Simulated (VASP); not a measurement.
# BN, change of the density on joining parts: which settings are enough?

BN, Fmm2 (no. 42), 2 atoms in the cell. LDA, change of the density when parts are joined; PAW potentials N, B (LDA set). VASP 6.6.1.

Wanted: electrons moved within 0.01 per cell; change half way within 0.002 e/Å³.

Parts: the N atoms and the rest.

The series start from Cutoff ENCUT (eV): 500; k mesh: 10 × 10 × 10; PREC: Accurate. Each series keeps the choices made before it, and each single choice may use up half of a tolerance. Times cover all steps of a run.

## Cutoff ENCUT (eV)

| Cutoff ENCUT (eV) | Electrons moved (per cell) | Change half way, largest deviation (e/Å³) | Time (s) |
|---|---|---|---|
| 300 | 0.595 | 0.0095 | 9.4 |
| 400 | 0.595 | 0.0032 | 12 |
| 500 | 0.595 | 0.0037 | 19 |
| 700 (reference) | 0.595 | 0.0000 | 24 |

Chosen: 700; the next looser run is off by more than half of the tolerance, so convergence isn't shown beyond this value.

## k mesh

| k mesh | Electrons moved (per cell) | Change half way, largest deviation (e/Å³) | Time (s) |
|---|---|---|---|
| 5 × 5 × 5 | 0.574 | 0.0214 | 6.0 |
| 7 × 7 × 7 | 0.608 | 0.0071 | 11 |
| 10 × 10 × 10 | 0.595 | 0.0051 | 24 |
| 13 × 13 × 13 (reference) | 0.600 | 0.0000 | 48 |

Chosen: 13 × 13 × 13; the next looser run is off by more than half of the tolerance, so convergence isn't shown beyond this value.

## PREC

| PREC | Electrons moved (per cell) | Change half way, largest deviation (e/Å³) | Time (s) |
|---|---|---|---|
| Accurate | 0.600 | 0.0000 | 48 |
| Normal | 0.600 | 0.0000 | 24 |
| Single | 0.600 | 0.0000 | 44 |

Chosen: Normal, the fastest of those that stay within half of the tolerance.

## All choices together

| Input | Electrons moved (per cell) | Change half way, largest deviation (e/Å³) | Time (s) |
|---|---|---|---|
| program defaults but ENCUT = 400, k points 0.5 per Å apart (naive) | 0.607 | 0.0085 | 3.1 |
| chosen settings | 0.600 | 0.0000 | 24 |
| reference settings throughout | 0.600 | 0.0000 | 48 |

The chosen settings stay within the tolerance of the reference run, but the reference itself isn't shown to be converged in: Cutoff ENCUT (eV), k mesh.

Values of the reference run: Change half way: 0.5787, -0.08256, -0.00108 e/Å³.

## The input

INCAR.step1:
```
PREC     = Normal         # precision mode
ENCUT    = 700            # plane-wave cutoff, eV
EDIFF    = 1E-6           # SCF threshold, eV
ISMEAR   = 0              # smearing method
SIGMA    = 0.02           # smearing width, eV
LASPH    = True           # aspherical terms in the spheres
LREAL    = False          # projectors in reciprocal space
ALGO     = Normal         # electronic algorithm
NELM     = 120            # most SCF steps
LWAVE    = False          # write WAVECAR
LCHARG   = True           # write CHGCAR
NBANDS   = 11             # bands
KPAR     = 2            
GGA      = CA             # functional
```

INCAR.step2, as INCAR.step1 but for:
```
- SIGMA = 0.02
- NBANDS = 11
+ SIGMA = 0.05
```

KPOINTS:
```
Automatic mesh
0
Gamma
  13 13 13
  0 0 0
```

POSCAR.step1:
```
BN
1.0
    0.0000000000      3.4953158300      2.1660912400
    1.2516321000      0.0000000000      2.1660912400
    1.2516321000      3.4953158300      0.0000000000
N B
1 1
Direct
    0.6666513400      0.6666513400      0.3333486600
    0.0000486500      0.0000486500      0.9999513500
```

POSCAR.step2:
```
N
1.0
    0.0000000000      3.4953158300      2.1660912400
    1.2516321000      0.0000000000      2.1660912400
    1.2516321000      3.4953158300      0.0000000000
N
1
Direct
    0.6666513400      0.6666513400      0.3333486600
```

POSCAR.step3:
```
B
1.0
    0.0000000000      3.4953158300      2.1660912400
    1.2516321000      0.0000000000      2.1660912400
    1.2516321000      3.4953158300      0.0000000000
B
1
Direct
    0.0000486500      0.0000486500      0.9999513500
```

Commands (each step's output is kept before the next begins):
```
cat potpaw_LDA.64/N/POTCAR potpaw_LDA.64/B/POTCAR > POTCAR
cp INCAR.step1 INCAR
cp POSCAR.step1 POSCAR
mpirun -np 2 vasp_std > vasp.out
cat potpaw_LDA.64/N/POTCAR > POTCAR
rm WAVECAR CHGCAR CHG
cp INCAR.step2 INCAR
cp POSCAR.step2 POSCAR
mpirun -np 2 vasp_std > vasp.out
cat potpaw_LDA.64/B/POTCAR > POTCAR
rm WAVECAR CHGCAR CHG
cp POSCAR.step3 POSCAR
mpirun -np 2 vasp_std > vasp.out
```

Limits: the parts are computed at the places that they have in the crystal, without relaxing.

The chosen input took VASP 6.6.1 24 s on 2 cores (AMD EPYC 9R45 (Zen 5)), a shared host.

## An input that fails: ENCUT = 300 for the parts alone (steps 2 and 3), whose density grids then differ from the whole's

It ends without the result that was asked for.

Changes against the starting input:
```
(steps 2 and 3)
- ENCUT = 500
+ ENCUT = 300
```
